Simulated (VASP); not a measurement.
**BaCd2As2: equation of state with PBE**

BaCd2As2:

```xyz
5
Lattice="4.5605 0.0000 0.0000 -2.2802 3.9495 0.0000 0.0000 0.0000 7.7563" Properties=species:S:1:pos:R:3 pbc="T T T"
Ba    0.0000    0.0000    0.0000
Cd    0.0000    2.6330    4.8787
Cd    2.2802    1.3165    2.8776
As    0.0000    2.6330    2.0542
As    2.2802    1.3165    5.7021
```

The cell is a database's computed one.

```
Program                : VASP 6.6.1
Task                   : equation of state
Functional             : PBE
Potentials or basis    : VASP PAW PBE potentials, release 64 (Ba_sv, Cd, As)
Cutoff                 : 520 eV
k mesh                 : 7 × 7 × 4
Occupations            : fermi-dirac, width 0.05 eV
Spin                   : no spin polarisation
Further INCAR settings : ALGO = Normal; EDIFF = 1e-07; NBANDS = 30
```

The equilibrium volume is 28.56 Å³/atom. The bulk modulus at fixed shape and positions is 46 GPa and the pressure derivative of the bulk modulus is 4.7.

Energy against volume, from the lowest point:
```tsv
volume (Å³/atom)	energy (meV/atom)
26.264	31.17
26.823	17.13
27.381	7.56
27.940	1.99
28.499	0.00
29.058	1.20
29.617	5.25
```

All runs of the series together: 8.7 min on 1 thread of Intel(R) Xeon(R) Platinum 8488C (Sapphire Rapids) (shared host).

Caveat: the cell was scaled at fixed shape and fractional positions, which overstates the stiffness of a crystal with free parameters, most of all of layers and chains. The run has no spin-orbit coupling, so splittings on Ba are missing.
